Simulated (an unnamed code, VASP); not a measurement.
# TaP in two plane-wave programs, part 2 of 3

Aim: how closely do two programs agree when they are given the same cell, functional and k mesh?

VASP 6.6.1 and the unnamed code.

So far: Starting point; the unnamed code: zone-centre phonons, LDA.

## Step 3: VASP: zone-centre phonons, LDA

Level of this step: LDA; plane waves and PAW (Ta_pv, P) (VASP).

The same cell, functional (in two slightly different forms), mesh and smearing now go to VASP, with its own data sets and cutoff.

Lines of VASP's logs that name or quote its potential files are left out.

INCAR

```
SYSTEM = TaP
PREC = Accurate
ENCUT = 450
EDIFF = 1E-08
NELM = 100
ISMEAR = 0
SIGMA = 0.05
LREAL = .FALSE.
ALGO = Normal
GGA = CA
NBANDS = 22
LASPH = .TRUE.
LORBIT = 11
LWAVE = .FALSE.
LCHARG = .FALSE.
KPAR = 8
IBRION = 8
ISIF = 2
```

POSCAR

```
TaP
1.0
   -1.6468944674      1.6468944674      5.6115875703
    1.6468944674     -1.6468944674      5.6115875703
    1.6468944674      1.6468944674     -5.6115875703
Ta P
2 2
Direct
    0.7493531206      0.7493531206      0.0000000000
    0.4993531206      0.9993531206      0.5000000000
    0.1666488694      0.1666488694      0.0000000000
    0.9166488694      0.4166488694      0.5000000000
```

KPOINTS

```
Automatic mesh
0
Gamma
14 14 14
0 0 0
```

Potentials, in the order of the species: Ta_pv and P (LDA family, release 64).

Command:

```bash
$ mpirun -np 8 vasp_std
```

What it wrote:

```text
[banner, memory and clock lines left out]
running    8 mpi-ranks, on    1 nodes
 distrk:  each k-point on    1 cores,    8 groups
 distr:  one band on    1 cores,    1 groups

 POSCAR found type information on POSCAR TaP
 POSCAR found :  2 types and       4 ions
|                                                                             |
|           W    W    AA    RRRRR   N    N  II  N    N   GGGG   !!!           |
|           W    W   A  A   R    R  NN   N  II  NN   N  G    G  !!!           |
|           W    W  A    A  R    R  N N  N  II  N N  N  G       !!!           |
|           W WW W  AAAAAA  RRRRR   N  N N  II  N  N N  G  GGG   !            |
|           WW  WW  A    A  R   R   N   NN  II  N   NN  G    G                |
|           W    W  A    A  R    R  N    N  II  N    N   GGGG   !!!           |
|                                                                             |
|     For optimal performance we recommend to set                             |
|       NCORE = 2 up to number-of-cores-per-socket                            |
|     NCORE specifies how many cores store one orbital (NPAR=cpu/NCORE).      |
|     This setting can greatly improve the performance of VASP for DFT.       |
|     The default, NCORE=1 might be grossly inefficient on modern             |
|     multi-core architectures or massively parallel machines. Do your        |
|     Unfortunately you need to use the default for GW and RPA                |
|     calculations (for HF NCORE is supported but not extensively tested      |
|     yet).                                                                   |
|                                                                             |

 LDA part: xc-table for (Slater(with rela. corr.)+CA(PZ))
 , standard interpolation
 POSCAR, INCAR and KPOINTS ok, starting setup
 FFT: planning ... GRIDC
 FFT: planning ... GRID_SOFT
 FFT: planning ... GRID
 WAVECAR not read
 entering main loop
       N       E                     dE             d eps       ncg     rms          rms(c)
DAV:   1     0.219636938582E+03    0.21964E+03   -0.15700E+04 10744   0.129E+03
DAV:   2    -0.343807159497E+02   -0.25402E+03   -0.24405E+03 12518   0.357E+02
DAV:   3    -0.437446687315E+02   -0.93640E+01   -0.91377E+01 13908   0.625E+01
DAV:   4    -0.438971398569E+02   -0.15247E+00   -0.15189E+00 13218   0.800E+00
DAV:   5    -0.439006665382E+02   -0.35267E-02   -0.35237E-02 13886   0.106E+00    0.268E+01
DAV:   6    -0.420163246232E+02    0.18843E+01   -0.57597E+00 13206   0.148E+01    0.121E+01
DAV:   7    -0.418992193426E+02    0.11711E+00   -0.50402E-01 14770   0.450E+00    0.349E+00
DAV:   8    -0.418789452589E+02    0.20274E-01   -0.40243E-02 13074   0.103E+00    0.254E-01
DAV:   9    -0.418785994118E+02    0.34585E-03   -0.27144E-03 13602   0.274E-01    0.135E-01
DAV:  10    -0.418785497490E+02    0.49663E-04   -0.31202E-04 12886   0.151E-01    0.253E-02
DAV:  11    -0.418785450251E+02    0.47239E-05   -0.16480E-05 13592   0.328E-02    0.160E-02
DAV:  12    -0.418785441745E+02    0.85058E-06   -0.47903E-06 13124   0.169E-02    0.318E-03
DAV:  13    -0.418785441436E+02    0.30907E-07   -0.24721E-07 13582   0.371E-03    0.896E-04
DAV:  14    -0.418785441445E+02   -0.90813E-09   -0.67806E-09  9022   0.640E-04
   1 F= -.41878544E+02 E0= -.41878287E+02  d E =-.513336E-03
 Linear response reoptimize wavefunctions to high precision
DAV:   1    -0.418785441437E+02    0.83310E-09   -0.35378E-09  9876   0.483E-04
DAV:   2    -0.418785441438E+02   -0.90040E-10   -0.57449E-10  8344   0.178E-04
 Linear response DOF=           6
 Linear response progress:
  Degree of freedom:   1/  6
       N       E                     dE             d eps       ncg     rms          rms(c)
RMM:   1    -0.146900178380E+00   -0.14690E+00    0.11979E+01 32915   0.237E+01
RMM:   2    -0.178878756453E+00   -0.31979E-01   -0.40783E-02 51706   0.144E+00    0.122E-01
RMM:   3    -0.178793646399E+00    0.85110E-04   -0.48346E-03 61016   0.265E-01    0.670E-02
RMM:   4    -0.178435435363E+00    0.35821E-03   -0.39390E-04 65723   0.996E-02    0.196E-02
RMM:   5    -0.178342907370E+00    0.92528E-04   -0.44724E-05 68105   0.242E-02    0.900E-03
RMM:   6    -0.178282727711E+00    0.60180E-04   -0.85518E-06 65441   0.925E-03    0.788E-04
RMM:   7    -0.178282746308E+00   -0.18597E-07   -0.41558E-06 68405   0.323E-03    0.431E-04
RMM:   8    -0.178283780894E+00   -0.10346E-05   -0.19558E-06 66816   0.141E-03    0.229E-04
RMM:   9    -0.178284557948E+00   -0.77705E-06   -0.12857E-06 66232   0.800E-04    0.941E-05
RMM:  10    -0.178284878408E+00   -0.32046E-06   -0.78025E-07 69198   0.450E-04    0.248E-05
RMM:  11    -0.178284984538E+00   -0.10613E-06   -0.44158E-07 70998   0.271E-04    0.115E-05
[...]
RMM:  14    -0.178285136766E+00    0.42126E-07   -0.18235E-07 63924   0.106E-04    0.386E-06
RMM:  15    -0.178285159629E+00   -0.22863E-07   -0.78591E-08 66540   0.826E-05    0.197E-06
RMM:  16    -0.178285175903E+00   -0.16274E-07   -0.97682E-08 71488   0.680E-05    0.137E-06
RMM:  17    -0.178285184017E+00   -0.81135E-08   -0.38712E-08 69621   0.590E-05    0.728E-07
 first order change of Fermi-energy  -0.14138E-04
 force on displaced ion       1 direction 1 : -17.852   0.000   0.000
 Linear response progress:
  Degree of freedom:   2/  6
[...]
Linear response progress:
  Degree of freedom:   3/  6
       N       E                     dE             d eps       ncg     rms          rms(c)
RMM:   1    -0.171452779420E+00   -0.17145E+00    0.13033E+01 18996   0.244E+01
RMM:   2    -0.205685869791E+00   -0.34233E-01   -0.47682E-02 29733   0.155E+00    0.148E-01
RMM:   3    -0.205370057711E+00    0.31581E-03   -0.64035E-03 35278   0.315E-01    0.858E-02
RMM:   4    -0.205109672616E+00    0.26039E-03   -0.69389E-04 38109   0.118E-01    0.525E-02
RMM:   5    -0.204881574533E+00    0.22810E-03   -0.19194E-04 37735   0.567E-02    0.227E-02
RMM:   6    -0.204829510266E+00    0.52064E-04   -0.28421E-05 38407   0.227E-02    0.135E-02
RMM:   7    -0.204765707893E+00    0.63802E-04   -0.17424E-05 39895   0.122E-02    0.259E-03
RMM:   8    -0.204764528259E+00    0.11796E-05   -0.83837E-06 35825   0.617E-03    0.899E-04
RMM:   9    -0.204761623523E+00    0.29047E-05   -0.11603E-06 38252   0.229E-03    0.312E-04
RMM:  10    -0.204761421288E+00    0.20224E-06   -0.18445E-06 40443   0.989E-04    0.162E-04
RMM:  11    -0.204761776638E+00   -0.35535E-06   -0.63883E-07 40967   0.461E-04    0.474E-05
RMM:  12    -0.204761911674E+00   -0.13504E-06   -0.45345E-07 38256   0.316E-04    0.270E-05
RMM:  13    -0.204761952173E+00   -0.40500E-07   -0.56037E-08 39027   0.188E-04    0.116E-05
RMM:  14    -0.204762024894E+00   -0.72720E-07   -0.98184E-08 41040   0.133E-04    0.417E-06
RMM:  15    -0.204762001512E+00    0.23381E-07    0.27718E-09 38525   0.982E-05    0.384E-06
RMM:  16    -0.204762017037E+00   -0.15525E-07   -0.41171E-08 40820   0.769E-05    0.320E-06
RMM:  17    -0.204761988729E+00    0.28309E-07    0.31375E-08 39510   0.667E-05    0.679E-06
RMM:  18    -0.204762042528E+00   -0.53799E-07   -0.38218E-09 38025   0.640E-05    0.120E-06
RMM:  19    -0.204762036111E+00    0.64163E-08    0.44838E-08 42551   0.534E-05    0.179E-06
 first order change of Fermi-energy  -0.72990E-01
 force on displaced ion       1 direction 3 :   0.000  -0.000 -19.139
 Linear response progress:
  Degree of freedom:   4/  6
       N       E                     dE             d eps       ncg     rms          rms(c)
RMM:   1    -0.483590788271E-01   -0.48359E-01    0.29537E-02 74302   0.137E+00
RMM:   2    -0.469989698487E-01    0.13601E-02   -0.24932E-03 55016   0.260E-01    0.116E-01
RMM:   3    -0.471802649468E-01   -0.18130E-03   -0.43006E-04 55588   0.101E-01    0.612E-02
RMM:   4    -0.474964288838E-01   -0.31616E-03   -0.20276E-04 57475   0.622E-02    0.174E-02
RMM:   5    -0.474858560376E-01    0.10573E-04   -0.18980E-05 58897   0.226E-02    0.471E-03
RMM:   6    -0.474943430774E-01   -0.84870E-05   -0.20798E-06 58099   0.616E-03    0.314E-03
RMM:   7    -0.474912377415E-01    0.31053E-05   -0.27668E-07 60996   0.231E-03    0.481E-04
RMM:   8    -0.474931911858E-01   -0.19534E-05   -0.89076E-08 62416   0.710E-04    0.278E-04
RMM:   9    -0.474936709466E-01   -0.47976E-06    0.35355E-08 62758   0.268E-04    0.459E-05
RMM:  10    -0.474935919793E-01    0.78967E-07    0.39171E-08 62629   0.805E-05    0.304E-05
RMM:  11    -0.474933996642E-01    0.19232E-06    0.93510E-10 63175   0.459E-05    0.114E-05
RMM:  12    -0.474934042934E-01   -0.46292E-08   -0.27254E-08 63945   0.244E-05    0.403E-06
 first order change of Fermi-energy   0.80570E-05
 force on displaced ion       3 direction 1 : -11.336  -0.000  -0.000
 Linear response progress:
  Degree of freedom:   5/  6
       N       E                     dE             d eps       ncg     rms          rms(c)
RMM:   1    -0.506397553074E-01   -0.50640E-01    0.36221E-02 73769   0.150E+00
RMM:   2    -0.497932686123E-01    0.84649E-03   -0.31779E-03 54724   0.302E-01    0.173E-01
RMM:   3    -0.499406418279E-01   -0.14737E-03   -0.93727E-04 55568   0.145E-01    0.844E-02
RMM:   4    -0.504246255681E-01   -0.48398E-03   -0.43887E-04 59531   0.906E-02    0.246E-02
RMM:   5    -0.503953254878E-01    0.29300E-04   -0.38886E-05 59304   0.327E-02    0.647E-03
RMM:   6    -0.504250837668E-01   -0.29758E-04   -0.52285E-06 57617   0.105E-02    0.449E-03
RMM:   7    -0.504202053703E-01    0.48784E-05   -0.42130E-07 61480   0.373E-03    0.893E-04
RMM:   8    -0.504191896280E-01    0.10157E-05   -0.11301E-07 58986   0.114E-03    0.557E-04
RMM:   9    -0.504207368130E-01   -0.15472E-05   -0.23561E-08 61323   0.427E-04    0.922E-05
RMM:  10    -0.504204350272E-01    0.30179E-06    0.17688E-08 63092   0.129E-04    0.645E-05
RMM:  11    -0.504202244558E-01    0.21057E-06   -0.24199E-08 63289   0.549E-05    0.399E-05
RMM:  12    -0.504201381478E-01    0.86308E-07   -0.30221E-08 62027   0.324E-05    0.466E-06
RMM:  13    -0.504201950987E-01   -0.56951E-07   -0.25070E-08 64948   0.222E-05    0.107E-05
RMM:  14    -0.504201838231E-01    0.11276E-07   -0.35457E-09 63506   0.164E-05    0.767E-07
RMM:  15    -0.504201783831E-01    0.54401E-08   -0.15006E-08 52873   0.147E-05    0.593E-07
 first order change of Fermi-energy   0.38407E-04
 force on displaced ion       3 direction 2 :   0.000 -15.021  -0.000
 Linear response progress:
  Degree of freedom:   6/  6
       N       E                     dE             d eps       ncg     rms          rms(c)
RMM:   1    -0.638075120684E-01   -0.63808E-01    0.58813E-02 45593   0.149E+00
RMM:   2    -0.615800576361E-01    0.22275E-02   -0.33122E-03 31421   0.328E-01    0.248E-01
RMM:   3    -0.615724362908E-01    0.76213E-05   -0.14365E-03 33558   0.181E-01    0.181E-01
RMM:   4    -0.615618715387E-01    0.10565E-04   -0.23967E-04 31989   0.781E-02    0.110E-01
RMM:   5    -0.617448622187E-01   -0.18299E-03   -0.60622E-05 33843   0.387E-02    0.865E-03
RMM:   6    -0.617239987307E-01    0.20863E-04   -0.66606E-06 32482   0.118E-02    0.482E-03
RMM:   7    -0.617097034371E-01    0.14295E-04   -0.10756E-06 35840   0.468E-03    0.149E-03
RMM:   8    -0.617122573495E-01   -0.25539E-05   -0.17376E-07 33993   0.138E-03    0.700E-04
RMM:   9    -0.617119810819E-01    0.27627E-06    0.10155E-07 36482   0.484E-04    0.137E-04
RMM:  10    -0.617121630724E-01   -0.18199E-06    0.13850E-08 34923   0.170E-04    0.638E-05
RMM:  11    -0.617122022099E-01   -0.39137E-07    0.20537E-08 37474   0.644E-05    0.129E-05
RMM:  12    -0.617121892648E-01    0.12945E-07    0.20079E-09 35651   0.295E-05    0.700E-06
RMM:  13    -0.617121829964E-01    0.62684E-08    0.77504E-09 37293   0.199E-05    0.139E-06
 first order change of Fermi-energy   0.74155E-01
 force on displaced ion       3 direction 3 :  -0.000  -0.000 -16.653
 Linear response finished
```

[end of part 2 of 3]

[Lines on the potential files, build, host, timing and source positions are cut from VASP's logs without a mark.]

[Logs are printed without paths, hosts, clocks, repeated set-up lines and the standing remarks that a program may print on its own settings, such as how far it seeks lower states.]

[Hosts, paths, dates, database ids (printed as entryN), source tags and the programs' standing remarks are cut or masked in the printed files.]
